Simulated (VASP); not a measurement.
# ZrZn (Pm-3m) in VASP: relaxation of the atoms with r2SCAN

Aim: the relaxation of the atoms of ZrZn with r2SCAN.

All numbers are computed with VASP 6.6.1; they aren't measurements. Logs are shortened: lines on timing, memory, paths and dates and some standing lists are left out, and cuts for length are marked.

### Step 1. The cell of the first run

It takes space group Pm-3m (No. 221, cubic). The conventional cell has a = 3.368 Å, b = 3.368 Å, c = 3.368 Å, α = 90.00°, β = 90.00°, γ = 90.00°. Zr (site symmetry m-3m) has 8 Zn at 2.92 Å and 6 Zr at 3.37 Å within 3.8 Å. Within 3.8 Å of Zn (site symmetry m-3m) lie 8 Zr at 2.92 Å and 6 Zn at 3.37 Å.

### Step 2. Relaxation of the atoms, r2SCAN

POSCAR

```
ZrZn
1.0
    3.3676643900      0.0000000000      0.0000000000
    0.0000000000      3.3676643900      0.0000000000
    0.0000000000      0.0000000000      3.3676643900
Zr Zn
1 1
Direct
    0.5000000000      0.5000000000      0.5000000000
    0.0000000000      0.0000000000      0.0000000000
```

INCAR.step1

```
ALGO = Normal
EDIFF = 1E-4
ENCUT = 520
GGA = PE
ISMEAR = -1
LASPH = True
LCHARG = False
LREAL = False
LWAVE = True
NELM = 80
PREC = Accurate
SIGMA = 0.1
```

INCAR.step2

```
ALGO = Normal
EDIFF = 1E-6
EDIFFG = -0.01
ENCUT = 520
IBRION = 2
ISIF = 2
ISMEAR = -1
ISTART = 1
LASPH = True
LCHARG = False
LMIXTAU = True
LREAL = False
LWAVE = False
METAGGA = R2SCAN
NELM = 80
NSW = 50
PREC = Accurate
SIGMA = 0.1
```

KPOINTS

```
k-points
0
Gamma
  10 10 10
```

Potentials or basis: VASP PAW PBE potentials, release 64 (Zr_sv, Zn).

Run with:

```bash
$ cat potpaw_PBE.64/Zr_sv/POTCAR potpaw_PBE.64/Zn/POTCAR > POTCAR
$ cp INCAR.step1 INCAR
$ mpirun -np 1 vasp_std > vasp.out
$ cp INCAR.step2 INCAR
$ mpirun -np 1 vasp_std > vasp.out
```

OUTCAR:

```text
EDIFF = 1E-6
   EDIFFG = -0.01
   ENCUT = 520
   IBRION = 2
   ISIF = 2
   ISMEAR = -1
   ISTART = 1
   LASPH = True
   LREAL = False
   METAGGA = R2SCAN
   NELM = 80
   NSW = 50
   PREC = Accurate

 ion  position               nearest neighbor table
   1  0.500  0.500  0.500-   2 2.92   2 2.92   2 2.92   2 2.92   2 2.92   2 2.92   2 2.92   2 2.92

   2  0.000  0.000  0.000-   1 2.92   1 2.92   1 2.92   1 2.92   1 2.92   1 2.92   1 2.92   1 2.92

  LATTYP: Found a simple cubic cell.
 ALAT       =     3.3676643900

  Lattice vectors:

 A1 = (   3.3676643900,   0.0000000000,   0.0000000000)
 A2 = (   0.0000000000,   3.3676643900,   0.0000000000)
 A3 = (   0.0000000000,   0.0000000000,   3.3676643900)

Analysis of symmetry for initial positions (statically):
=====================================================================
 Subroutine PRICEL returns:
 Original cell was already a primitive cell.

 Routine SETGRP: Setting up the symmetry group for a
 simple cubic supercell.

 Subroutine GETGRP returns: Found 48 space group operations
 (whereof 48 operations were pure point group operations)
 out of a pool of 48 trial point group operations.

The static configuration has the point symmetry O_h .

Analysis of symmetry for dynamics (positions and initial velocities):
=====================================================================
 Subroutine PRICEL returns:
 Original cell was already a primitive cell.

 Routine SETGRP: Setting up the symmetry group for a
 simple cubic supercell.

 Subroutine GETGRP returns: Found 48 space group operations
 (whereof 48 operations were pure point group operations)
 out of a pool of 48 trial point group operations.

The dynamic configuration has the point symmetry O_h .

 Subroutine INISYM returns: Found 48 space group operations
 (whereof 48 operations are pure point group operations),
 and found     1 'primitive' translations

----------------------------------------------------------------------------------------

                                     Primitive cell

  volume of cell :      38.1932

  direct lattice vectors                    reciprocal lattice vectors
     3.367664390  0.000000000  0.000000000     0.296941703  0.000000000  0.000000000
     0.000000000  3.367664390  0.000000000     0.000000000  0.296941703  0.000000000
     0.000000000  0.000000000  3.367664390     0.000000000  0.000000000  0.296941703

  length of vectors
     3.367664390  3.367664390  3.367664390     0.296941703  0.296941703  0.296941703

  position of ions in fractional coordinates (direct lattice)
     0.500000000  0.500000000  0.500000000
     0.000000000  0.000000000  0.000000000

  ion indices of the primitive-cell ions
   primitive index   ion index
                 1           1
                 2           2

----------------------------------------------------------------------------------------

 KPOINTS: k-points

Automatic generation of k-mesh.
 Grid dimensions read from file:
 generate k-points for:   10   10   10

 Generating k-lattice:

  Cartesian coordinates                     Fractional coordinates (reciprocal lattice)
     0.029694170  0.000000000  0.000000000     0.100000000  0.000000000  0.000000000
     0.000000000  0.029694170  0.000000000     0.000000000  0.100000000  0.000000000
     0.000000000  0.000000000  0.029694170     0.000000000  0.000000000  0.100000000

  Length of vectors
     0.029694170  0.029694170  0.029694170

  Shift w.r.t. Gamma in fractional coordinates (k-lattice)
     0.000000000  0.000000000  0.000000000

 Subroutine IBZKPT returns following result:
 ===========================================

 Found     56 irreducible k-points:

 Following reciprocal coordinates:
            Coordinates               Weight
  0.000000  0.000000  0.000000      1.000000
  0.100000  0.000000  0.000000      6.000000
  0.200000  0.000000  0.000000      6.000000
  0.300000  0.000000  0.000000      6.000000
  0.400000  0.000000  0.000000      6.000000
  0.500000  0.000000  0.000000      3.000000
[... 16 lines left out ...]
  0.200000  0.100000  0.100000     24.000000
  0.300000  0.100000  0.100000     24.000000
 [... further k-points ...]
   k-points           NKPTS =     56   k-points in BZ     NKDIM =     56   number of bands    NBANDS=     16
   number of dos      NEDOS =    301   number of ions     NIONS =      2
   total plane-waves  NPLWV =  21952
   dimension x,y,z NGX =    28 NGY =   28 NGZ =   28
   dimension x,y,z NGXF=    56 NGYF=   56 NGZF=   56
   ions per type =               1   1
   NGX,Y,Z   is equivalent  to a cutoff of  13.82, 13.82, 13.82 a.u.
   NGXF,Y,Z  is equivalent  to a cutoff of  27.64, 27.64, 27.64 a.u.
 SYSTEM =  unknown system
   PREC   = accura    normal or accurate (medium, high low for compatibility)
   ISTART =      1    job   : 0-new  1-cont  2-samecut
   ICHARG =      0    charge: 1-file 2-atom 10-const
   ISPIN  =      1    spin polarized calculation?
   LNONCOLLINEAR =      F non collinear calculations
   LSORBIT =      F    spin-orbit coupling
   LASPH  =      T    aspherical Exc in radial PAW
   ENCUT  =  520.0 eV  38.22 Ry    6.18 a.u.   6.26  6.26  6.26*2*pi/ulx,y,z
   NELM   =     80;   NELMIN=  2; NELMDL=  0     # of ELM steps
   EDIFF  = 0.1E-05   stopping-criterion for ELM
   LREAL  =      F    real-space projection
   EDIFFG = -.1E-01   stopping-criterion for IOM
   NSW    =     50    number of steps for IOM
   IBRION =      2    ionic relax: 0-MD 1-quasi-New 2-CG
   NFREE  =      1    steps in history (QN), initial steepest desc. (CG)
   ISIF   =      2    stress and relaxation
   ISYM   =      2    0-nonsym 1-usesym 2-fastsym
   POTIM  = 0.5000    time-step for ionic-motion
   TEBEG  =    0.0;   TEEND  =   0.0 temperature during run
   PSTRESS=    0.0 pullay stress
   NELECT =      24.0000    total number of electrons
   NUPDOWN=      -1.0000    fix difference up-down
   EMIN   =  10.00;   EMAX   =-10.00  energy-range for DOS
   EFERMI =   0.00;   METHOD = LEGACY
   ISMEAR =    -1;   SIGMA  =   0.10  broadening in eV -4-tet -1-fermi 0-gaus
   EFERMI_NEDOS =   21; number of points for ismear=-14 and -15
   IALGO  =     38    algorithm
   IMIX   =      4    mixing-type and parameters
     AMIX     =   0.40;   BMIX     =  1.00
     AMIX_MAG =   1.60;   BMIX_MAG =  1.00
  volume/ion in A,a.u.               =      19.10       128.87
  Fermi-wavevector in a.u.,A,eV,Ry     =   1.402221  2.649813 26.752095  1.966223
  Thomas-Fermi vector in A             =   2.525004
   LORBIT       =      0    0 simple, 1 ext, 2 COOP (PROOUT), +10 PAW based schemes
   METAGGA = R2SCAN    functional components
   LHFCALC =     F    Hartree Fock is set to
   AEXX    =    0.0000 exact exchange contribution
   IVDW    =     0    specifies the selected vdW correction
   LEPSILON=     F    determine dielectric tensor
   LRPA    =     F    only Hartree local field effects (RPA)
 conjugate gradient relaxation of ions
 non-spin polarized calculation
  energy-cutoff  :      520.00
  volume of cell :       38.19
 maximum number of plane-waves:      1064
 NGX is ok and might be reduce to    28
   NGX = 13   NGY = 13   NGZ = 13

 number of electron      23.9999987 magnetization

 Free energy of the ion-electron system (eV)
  ---------------------------------------------------
  ext. energy  EPLUGINS =         0.00000000
  ---------------------------------------------------
  free energy    TOTEN  =       -32.29607050 eV

  energy without entropy =      -32.27239222  energy(sigma->0) =      -32.28423136

 E-fermi :   6.5094     XC(G=0): -12.3019

 val. band max:        6.4857966034   @ k =   0.5000   0.2000   0.1000
 cond. band min:       6.5536638460   @ k =   0.5000   0.2000   0.1000
 fundamental gap:      0.0678672426
 Fermi energy:         6.5093828610

 k-point     1 :       0.0000    0.0000    0.0000
  band No.  band energies     occupation
      1     -44.2152      2.00000
      2     -21.3745      2.00000
      3     -21.3745      2.00000
      4     -21.3745      2.00000
      5      -1.6917      2.00000
      6      -1.0460      2.00000
[... 8 lines left out ...]
     15      10.1443      0.00000
     16      12.1357      0.00000

 k-point     2 :       0.1000    0.0000    0.0000
  band No.  band energies     occupation
      1     -44.2124      2.00000
      2     -21.4110      2.00000
      3     -21.3716      2.00000
      4     -21.3716      2.00000
      5      -1.5201      2.00000
      6      -1.0334      2.00000
[... 8 lines left out ...]
     15      10.1514      0.00000
     16      11.5462      0.00000

 k-point     3 :       0.2000    0.0000    0.0000
  band No.  band energies     occupation
      1     -44.2051      2.00000
      2     -21.5053      2.00000
      3     -21.3638      2.00000
      4     -21.3638      2.00000
      5      -1.0671      2.00000
      6      -1.0002      2.00000
[... 8 lines left out ...]
     15      10.1701      0.00000
     16      10.6916      0.00000

 k-point     4 :       0.3000    0.0000    0.0000
  band No.  band energies     occupation
      1     -44.1962      2.00000
      2     -21.6196      2.00000
      3     -21.3542      2.00000
      4     -21.3542      2.00000
      5      -0.9589      2.00000
      6      -0.8912      2.00000
[... 8 lines left out ...]
     15      10.1937      0.00000
     16      10.6065      0.00000

 k-point     5 :       0.4000    0.0000    0.0000
  band No.  band energies     occupation
      1     -44.1889      2.00000
      2     -21.7105      2.00000
      3     -21.3463      2.00000
      4     -21.3463      2.00000
      5      -0.9254      2.00000
      6      -0.8212      2.00000
[... 8 lines left out ...]
     15      10.2131      0.00000
     16      11.2217      0.00000

 k-point     6 :       0.5000    0.0000    0.0000
  band No.  band energies     occupation
      1     -44.1861      2.00000
      2     -21.7448      2.00000
      3     -21.3433      2.00000
      4     -21.3433      2.00000
      5      -0.9125      2.00000
      6      -0.7963      2.00000
[... 8 lines left out ...]
     15      10.2206      0.00000
     16      11.6497      0.00000

 k-point     7 :       0.1000    0.1000    0.0000
  band No.  band energies     occupation
      1     -44.2096      2.00000
      2     -21.4102      2.00000
      3     -21.4053      2.00000
      4     -21.3686      2.00000
      5      -1.3564      2.00000
      6      -1.0127      2.00000
[... 8 lines left out ...]
     15       9.9750      0.00000
     16      11.9737      0.00000

 k-point     8 :       0.2000    0.1000    0.0000
  band No.  band energies     occupation
      1     -44.2024      2.00000
      2     -21.5016      2.00000
      3     -21.3992      2.00000
      4     -21.3608      2.00000
      5      -1.0020      2.00000
      6      -0.9623      2.00000
[... 8 lines left out ...]
     15       9.9288      0.00000
     16      11.1716      0.00000

 k-point     9 :       0.3000    0.1000    0.0000
  band No.  band energies     occupation
      1     -44.1935      2.00000
      2     -21.6152      2.00000
      3     -21.3889      2.00000
      4     -21.3511      2.00000
      5      -0.9470      2.00000
      6      -0.8681      2.00000
[... 8 lines left out ...]
     15       9.9705      0.00000
     16      10.8502      0.00000
[... 172 lines left out ...]
 k-point    19 :       0.4000    0.4000    0.0000
  band No.  band energies     occupation
      1     -44.1635      2.00000
      2     -21.6643      2.00000
      3     -21.6596      2.00000
      4     -21.3165      2.00000
      5      -0.9930      2.00000
      6      -0.9577      2.00000
[... 8 lines left out ...]
     15       8.8318      0.00000
     16      11.2568      0.00000

 k-point    20 :       0.5000    0.4000    0.0000
  band No.  band energies     occupation
      1     -44.1608      2.00000
      2     -21.6943      2.00000
      3     -21.6568      2.00000
      4     -21.3134      2.00000
      5      -1.0118      2.00000
      6      -0.9689      2.00000
[... 8 lines left out ...]
     15       8.8339      0.00000
     16      11.3016      0.00000

 k-point    21 :       0.5000    0.5000    0.0000
  band No.  band energies     occupation
      1     -44.1582      2.00000
      2     -21.6889      2.00000
      3     -21.6889      2.00000
      4     -21.3102      2.00000
      5      -1.0351      2.00000
      6      -0.9819      2.00000
[... 8 lines left out ...]
     15       8.7217      0.00000
     16      11.3233      0.00000

 k-point    22 :       0.1000    0.1000    0.1000
  band No.  band energies     occupation
      1     -44.2069      2.00000
      2     -21.4092      2.00000
      3     -21.4022      2.00000
      4     -21.4022      2.00000
      5      -1.2002      2.00000
      6      -0.9847      2.00000
[... 8 lines left out ...]
     15       9.3901      0.00000
     16      12.6738      0.00000

 k-point    23 :       0.2000    0.1000    0.1000
  band No.  band energies     occupation
      1     -44.1997      2.00000
      2     -21.4979      2.00000
      3     -21.3979      2.00000
      4     -21.3941      2.00000
      5      -0.9581      2.00000
      6      -0.9350      2.00000
[... 8 lines left out ...]
     15       9.4925      0.00000
     16      11.7110      0.00000

 k-point    24 :       0.3000    0.1000    0.1000
  band No.  band energies     occupation
      1     -44.1908      2.00000
      2     -21.6108      2.00000
      3     -21.3872      2.00000
      4     -21.3841      2.00000
      5      -0.9249      2.00000
      6      -0.8540      2.00000
[... 8 lines left out ...]
     15       9.6446      0.00000
     16      11.1877      0.00000

 [... further k-points ...]

------------------------ aborting loop because EDIFF is reached ----------------------------------------

  FORCE on cell =-STRESS in cart. coord.  units (eV):
  Direction    XX          YY          ZZ          XY          YZ          ZX
  --------------------------------------------------------------------------------------
  -------------------------------------------------------------------------------------
  Total       -0.9661271     -0.9661271     -0.9661271     -0.0000000      0.0000000     -0.0000000
  in kB      -40.5283027    -40.5283027    -40.5283027     -0.0000000      0.0000000     -0.0000000
  external PRESSURE =     -40.5283027 kB  Pullay stress =       0.0000000 kB

 VOLUME and BASIS-vectors are now :
 -----------------------------------------------------------------------------
  energy-cutoff  :      520.00
  volume of cell :       38.19
      direct lattice vectors                 reciprocal lattice vectors
     3.367664390  0.000000000  0.000000000     0.296941703  0.000000000  0.000000000
     0.000000000  3.367664390  0.000000000     0.000000000  0.296941703  0.000000000
     0.000000000  0.000000000  3.367664390     0.000000000  0.000000000  0.296941703

 POSITION                                       TOTAL-FORCE (eV/Angst)
 -----------------------------------------------------------------------------------
      1.68383      1.68383      1.68383         0.000000      0.000000      0.000000
      0.00000      0.00000      0.00000         0.000000      0.000000      0.000000
 -----------------------------------------------------------------------------------
    total drift:                               -0.000000      0.000000      0.000000

  FREE ENERGIE OF THE ION-ELECTRON SYSTEM (eV)
  ---------------------------------------------------
  free  energy   TOTEN  =       -32.2960705016 eV

  energy  without entropy=      -32.2723922171  energy(sigma->0) =      -32.28423136

 reached required accuracy - stopping structural energy minimisation
```

Wall time 3.9 min (1 thread of Intel Xeon (Emerald Rapids), shared host); peak memory 0.19 GiB.

What came out:

```yaml
Free_energy: -32.2961 eV
Pressure_after_relaxing: -4.1 GPa
Band_gap_on_the_k_mesh: zero (bands 12 and 13 overlap by 0.43 eV)
```

Final structure:
```yaml
crystal:
  lattice:
    - [3.36766, 0.00000, 0.00000]
    - [0.00000, 3.36766, 0.00000]
    - [0.00000, 0.00000, 3.36766]
  atoms:
    - { symbol: Zr, position: [0.50000, 0.50000, 0.50000] }
    - { symbol: Zn, position: [0.00000, 0.00000, 0.00000] }
```

Caveat: the relaxation stopped at its first step, so nothing moved; the PAW data sets were made with another functional, which shifts forces and pressure a little.

The gap in the log of VASP goes by the Fermi energy; the results here count the filled bands.